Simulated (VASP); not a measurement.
# Y2MgS4 (Y2MgS4 (Fd-3m)) (Fd-3m) in VASP: single point with PBEsol

Aim: the single point of Y2MgS4 (Y2MgS4 (Fd-3m)) with PBEsol.

All numbers are computed with VASP 6.6.1; they aren't measurements. Logs are shortened: lines on timing, memory, paths and dates and some standing lists are left out, and cuts for length are marked.

## (1) The cell of the first run

The structure is cubic, space group Fd-3m (No. 227). Conventional cell: a = 11.050 Å, b = 11.050 Å, c = 11.050 Å, α = 90.00°, β = 90.00°, γ = 90.00°. Within 3.6 Å of Y (site symmetry -3m) lie 6 S at 2.71 Å. Mg (site symmetry -43m) has 4 S at 2.48 Å within 3.3 Å. Within 3.3 Å of S (site symmetry 3m) lie 1 Mg at 2.48 Å and 3 Y at 2.71 Å.

## (2) Single point, PBEsol

The input, INCAR:

```
ALGO = Normal
EDIFF = 1E-7
ENCUT = 520
GGA = PS
ISIF = 2
ISMEAR = -1
LASPH = True
LCHARG = False
LREAL = False
LWAVE = False
NBANDS = 61
NELM = 60
PREC = Accurate
SIGMA = 0.01
```

The input, KPOINTS:

```
k-points
0
Gamma
  5 5 5
```

The input, POSCAR:

```
Y2MgS4
1.0
    0.0000000000      5.5251321737      5.5251321737
    5.5251321737      0.0000000000      5.5251321737
    5.5251321737      5.5251321737      0.0000000000
Y Mg S
4 2 8
Direct
    0.6250000000      0.1250000000      0.6250000000
    0.6250000000      0.6250000000      0.1250000000
    0.1250000000      0.6250000000      0.6250000000
    0.6250000000      0.6250000000      0.6250000000
    0.0000000000      0.0000000000      0.0000000000
    0.2500000000      0.2500000000      0.2500000000
    0.3797829271      0.3797829271      0.3797829271
    0.8606512188      0.3797829271      0.3797829271
    0.3797829271      0.8606512188      0.3797829271
    0.3797829271      0.3797829271      0.8606512188
    0.8702170729      0.8702170729      0.3893487812
    0.8702170729      0.3893487812      0.8702170729
    0.3893487812      0.8702170729      0.8702170729
    0.8702170729      0.8702170729      0.8702170729
```

Potentials or basis: VASP PAW PBE potentials, release 64 (Y_sv, Mg, S).

Started as:

```
$ cat potpaw_PBE.64/Y_sv/POTCAR potpaw_PBE.64/Mg/POTCAR potpaw_PBE.64/S/POTCAR > POTCAR
$ mpirun -np 1 vasp_std > vasp.out
```

OUTCAR:

```text
EDIFF = 1E-7
   ENCUT = 520
   GGA = PS
   ISIF = 2
   ISMEAR = -1
   LASPH = True
   LREAL = False
   NELM = 60
   PREC = Accurate

 ion  position               nearest neighbor table
   1  0.625  0.125  0.625-   7 2.71  14 2.71  10 2.71  11 2.71  13 2.71   8 2.71   4 3.91   2 3.91
                             2 3.91   3 3.91   4 3.91   3 3.91
   2  0.625  0.625  0.125-   7 2.71  14 2.71   9 2.71  12 2.71  13 2.71   8 2.71   4 3.91   1 3.91
                             3 3.91   4 3.91   1 3.91   3 3.91
   3  0.125  0.625  0.625-   7 2.71  14 2.71  10 2.71  11 2.71  12 2.71   9 2.71   4 3.91   2 3.91
                             1 3.91   1 3.91   2 3.91   4 3.91
   4  0.625  0.625  0.625-   8 2.71   9 2.71  10 2.71  11 2.71  12 2.71  13 2.71   1 3.91   2 3.91
                             3 3.91   2 3.91   1 3.91   3 3.91
   5  0.000  0.000  0.000-  11 2.48  12 2.48  13 2.48  14 2.48
   6  0.250  0.250  0.250-   8 2.48   9 2.48  10 2.48   7 2.48
   7  0.380  0.380  0.380-   6 2.48   2 2.71   3 2.71   1 2.71
   8  0.861  0.380  0.380-   6 2.48   4 2.71   1 2.71   2 2.71
   9  0.380  0.861  0.380-   6 2.48   4 2.71   2 2.71   3 2.71
  10  0.380  0.380  0.861-   6 2.48   4 2.71   1 2.71   3 2.71
  11  0.870  0.870  0.389-   5 2.48   4 2.71   1 2.71   3 2.71
  12  0.870  0.389  0.870-   5 2.48   4 2.71   2 2.71   3 2.71
  13  0.389  0.870  0.870-   5 2.48   4 2.71   1 2.71   2 2.71
  14  0.870  0.870  0.870-   5 2.48   2 2.71   3 2.71   1 2.71

  LATTYP: Found a face centered cubic cell.
 ALAT       =    11.0502643474

  Lattice vectors:

 A1 = (   0.0000000000,   5.5251321737,   5.5251321737)
 A2 = (   5.5251321737,   0.0000000000,   5.5251321737)
 A3 = (   5.5251321737,   5.5251321737,   0.0000000000)

Analysis of symmetry for initial positions (statically):
=====================================================================
 Subroutine PRICEL returns:
 Original cell was already a primitive cell.

 Routine SETGRP: Setting up the symmetry group for a
 face centered cubic supercell.

 Subroutine GETGRP returns: Found 48 space group operations
 (whereof 24 operations were pure point group operations)
 out of a pool of 48 trial point group operations.

The static configuration has the point symmetry T_d .
 The point group associated with its full space group is O_h .

Analysis of symmetry for dynamics (positions and initial velocities):
=====================================================================
 Subroutine PRICEL returns:
 Original cell was already a primitive cell.

 Routine SETGRP: Setting up the symmetry group for a
[... 132 lines left out ...]
   EFERMI_NEDOS =   21; number of points for ismear=-14 and -15
   IALGO  =     38    algorithm
   IMIX   =      4    mixing-type and parameters
     AMIX     =   0.40;   BMIX     =  1.00
     AMIX_MAG =   1.60;   BMIX_MAG =  1.00
  volume/ion in A,a.u.               =      24.10       162.60
  Fermi-wavevector in a.u.,A,eV,Ry     =   1.076827  2.034908 15.776720  1.159556
  Thomas-Fermi vector in A             =   2.212722
   LORBIT       =      0    0 simple, 1 ext, 2 COOP (PROOUT), +10 PAW based schemes
   GGA     = PS    functional components
   LHFCALC =     F    Hartree Fock is set to
   AEXX    =    0.0000 exact exchange contribution
   IVDW    =     0    specifies the selected vdW correction
   LEPSILON=     F    determine dielectric tensor
   LRPA    =     F    only Hartree local field effects (RPA)
 non-spin polarized calculation
  energy-cutoff  :      520.00
  volume of cell :      337.33
 maximum number of plane-waves:      9185
 NGX is ok and might be reduce to    60
   NGX = 29   NGY = 29   NGZ = 29

 number of electron      96.0000007 magnetization

 Free energy of the ion-electron system (eV)
  ---------------------------------------------------
  ext. energy  EPLUGINS =         0.00000000
  ---------------------------------------------------
  free energy    TOTEN  =       -92.62877792 eV

  energy without entropy =      -92.62877792  energy(sigma->0) =      -92.62877792

 E-fermi :   2.3361     XC(G=0):  -9.2320

 val. band max:        2.1056948082   @ k =   0.0000   0.0000   0.0000
 cond. band min:       3.7955999583   @ k =   0.0000   0.0000   0.0000
 fundamental gap:      1.6899051501
 Fermi energy:         2.3361421710

 k-point     1 :       0.0000    0.0000    0.0000
  band No.  band energies     occupation
      1     -39.0534      2.00000
      2     -39.0358      2.00000
      3     -39.0358      2.00000
      4     -39.0358      2.00000
      5     -19.3942      2.00000
      6     -19.2278      2.00000
[... 619 lines left out ...]
     59       6.9786      0.00000
     60       7.1440      0.00000
 [bands above 60 left out]

------------------------ aborting loop because EDIFF is reached ----------------------------------------

  FORCE on cell =-STRESS in cart. coord.  units (eV):
  Direction    XX          YY          ZZ          XY          YZ          ZX
  --------------------------------------------------------------------------------------
  -------------------------------------------------------------------------------------
  Total       -0.1405647     -0.1405647     -0.1405647      0.0000000      0.0000000     -0.0000000
  in kB       -0.6676191     -0.6676191     -0.6676191      0.0000000      0.0000000     -0.0000000
  external PRESSURE =      -0.6676191 kB  Pullay stress =       0.0000000 kB

 VOLUME and BASIS-vectors are now :
 -----------------------------------------------------------------------------
  energy-cutoff  :      520.00
  volume of cell :      337.33
      direct lattice vectors                 reciprocal lattice vectors
     0.000000000  5.525132174  5.525132174    -0.090495573  0.090495573  0.090495573
     5.525132174  0.000000000  5.525132174     0.090495573 -0.090495573  0.090495573
     5.525132174  5.525132174  0.000000000     0.090495573  0.090495573 -0.090495573

 POSITION                                       TOTAL-FORCE (eV/Angst)
 -----------------------------------------------------------------------------------
      4.14385      6.90642      4.14385         0.000000      0.000000      0.000000
      4.14385      4.14385      6.90642         0.000000      0.000000      0.000000
      6.90642      4.14385      4.14385         0.000000      0.000000      0.000000
      6.90642      6.90642      6.90642         0.000000      0.000000      0.000000
      0.00000      0.00000      0.00000         0.000000      0.000000      0.000000
      2.76257      2.76257      2.76257         0.000000      0.000000      0.000000
      4.19670      4.19670      4.19670        -0.007752     -0.007752     -0.007752
      4.19670      6.85356      6.85356        -0.007752      0.007752      0.007752
      6.85356      4.19670      6.85356         0.007752     -0.007752      0.007752
      6.85356      6.85356      4.19670         0.007752      0.007752     -0.007752
      6.95927      6.95927      9.61613        -0.007752     -0.007752      0.007752
      6.95927      9.61613      6.95927        -0.007752      0.007752     -0.007752
      9.61613      6.95927      6.95927         0.007752     -0.007752     -0.007752
      9.61613      9.61613      9.61613         0.007752      0.007752      0.007752
 -----------------------------------------------------------------------------------
    total drift:                               -0.000000     -0.000000      0.000000

  FREE ENERGIE OF THE ION-ELECTRON SYSTEM (eV)
  ---------------------------------------------------
  free  energy   TOTEN  =       -92.6287779170 eV

  energy  without entropy=      -92.6287779170  energy(sigma->0) =      -92.62877792
```

OSZICAR:

```text
N       E                     dE             d eps       ncg     rms          rms(c)
DAV:   1     0.615081306673E+03    0.61508E+03   -0.43516E+04  1228   0.142E+03
DAV:   2    -0.343930795241E+02   -0.64947E+03   -0.61965E+03  1534   0.329E+02
DAV:   3    -0.943356458482E+02   -0.59943E+02   -0.59434E+02  1648   0.811E+01
DAV:   4    -0.988313337861E+02   -0.44957E+01   -0.44882E+01  2032   0.195E+01
DAV:   5    -0.990156058302E+02   -0.18427E+00   -0.18424E+00  1728   0.346E+00    0.636E+01
DAV:   6    -0.930021159169E+02    0.60135E+01   -0.15295E+01  1369   0.106E+01    0.469E+01
DAV:   7    -0.929895145826E+02    0.12601E-01   -0.10961E+01  1688   0.897E+00    0.116E+01
DAV:   8    -0.926424575665E+02    0.34706E+00   -0.37111E+00  1372   0.549E+00    0.305E+00
DAV:   9    -0.926290584212E+02    0.13399E-01   -0.22570E-01  1520   0.146E+00    0.987E-01
DAV:  10    -0.926283979326E+02    0.66049E-03   -0.12914E-02  1833   0.398E-01    0.729E-01
DAV:  11    -0.926287213228E+02   -0.32339E-03   -0.29705E-03  1712   0.197E-01    0.318E-01
DAV:  12    -0.926287112771E+02    0.10046E-04   -0.26364E-04  1635   0.621E-02    0.145E-01
DAV:  13    -0.926287547796E+02   -0.43502E-04   -0.41455E-05  1512   0.218E-02    0.508E-02
DAV:  14    -0.926287774623E+02   -0.22683E-04   -0.31560E-05  1464   0.180E-02    0.816E-03
DAV:  15    -0.926287773592E+02    0.10303E-06   -0.13346E-06  1664   0.403E-03    0.130E-02
DAV:  16    -0.926287777830E+02   -0.42377E-06   -0.63494E-07  1200   0.259E-03    0.273E-03
DAV:  17    -0.926287779354E+02   -0.15235E-06   -0.16034E-07   984   0.154E-03    0.200E-03
DAV:  18    -0.926287779170E+02    0.18406E-07   -0.29485E-08   880   0.671E-04
   1 F= -.92628778E+02 E0= -.92628778E+02  d E =-.114059E-11
```

stdout:

```text
POSCAR found type information on POSCAR Y MgS
 POSCAR found :  3 types and      14 ions
 scaLAPACK will be used
 -----------------------------------------------------------------------------
|                                                                             |
|                                                                             |
|     You enforced a specific xc type in the INCAR file but a different       |
|     I HOPE YOU KNOW WHAT YOU ARE DOING!                                     |
|                                                                             |
 -----------------------------------------------------------------------------

 LDA part: xc-table for (Slater+PW92), standard interpolation
 POSCAR, INCAR and KPOINTS ok, starting setup
 FFT: planning ... GRIDC
 FFT: planning ... GRID_SOFT
 FFT: planning ... GRID
 WAVECAR not read
 entering main loop
```

Wall time 3.1 min (1 thread of AMD EPYC 9R45 (Zen 5), shared host); peak memory 0.56 GiB.

Results:

- Free energy: -92.6288 eV
- Pressure: -0.1 GPa
- Largest force: 0.013 eV/Å
- Band gap on the k mesh: 1.69 eV, direct

Forces in eV/Å, atoms in the order of the input:
```
Y    0.000  0.000  0.000
Y    0.000  0.000  0.000
Y    0.000  0.000  0.000
Y    0.000  0.000  0.000
Mg   0.000  0.000  0.000
Mg   0.000  0.000  0.000
S   -0.008 -0.008 -0.008
S   -0.008  0.008  0.008
S    0.008 -0.008  0.008
S    0.008  0.008 -0.008
S   -0.008 -0.008  0.008
S   -0.008  0.008 -0.008
S    0.008 -0.008 -0.008
S    0.008  0.008  0.008
```

Caveat: the PAW data sets were made with another functional, which shifts forces and pressure a little. Expect the measured gap to be larger: semilocal functionals such as PBEsol lack the derivative discontinuity.
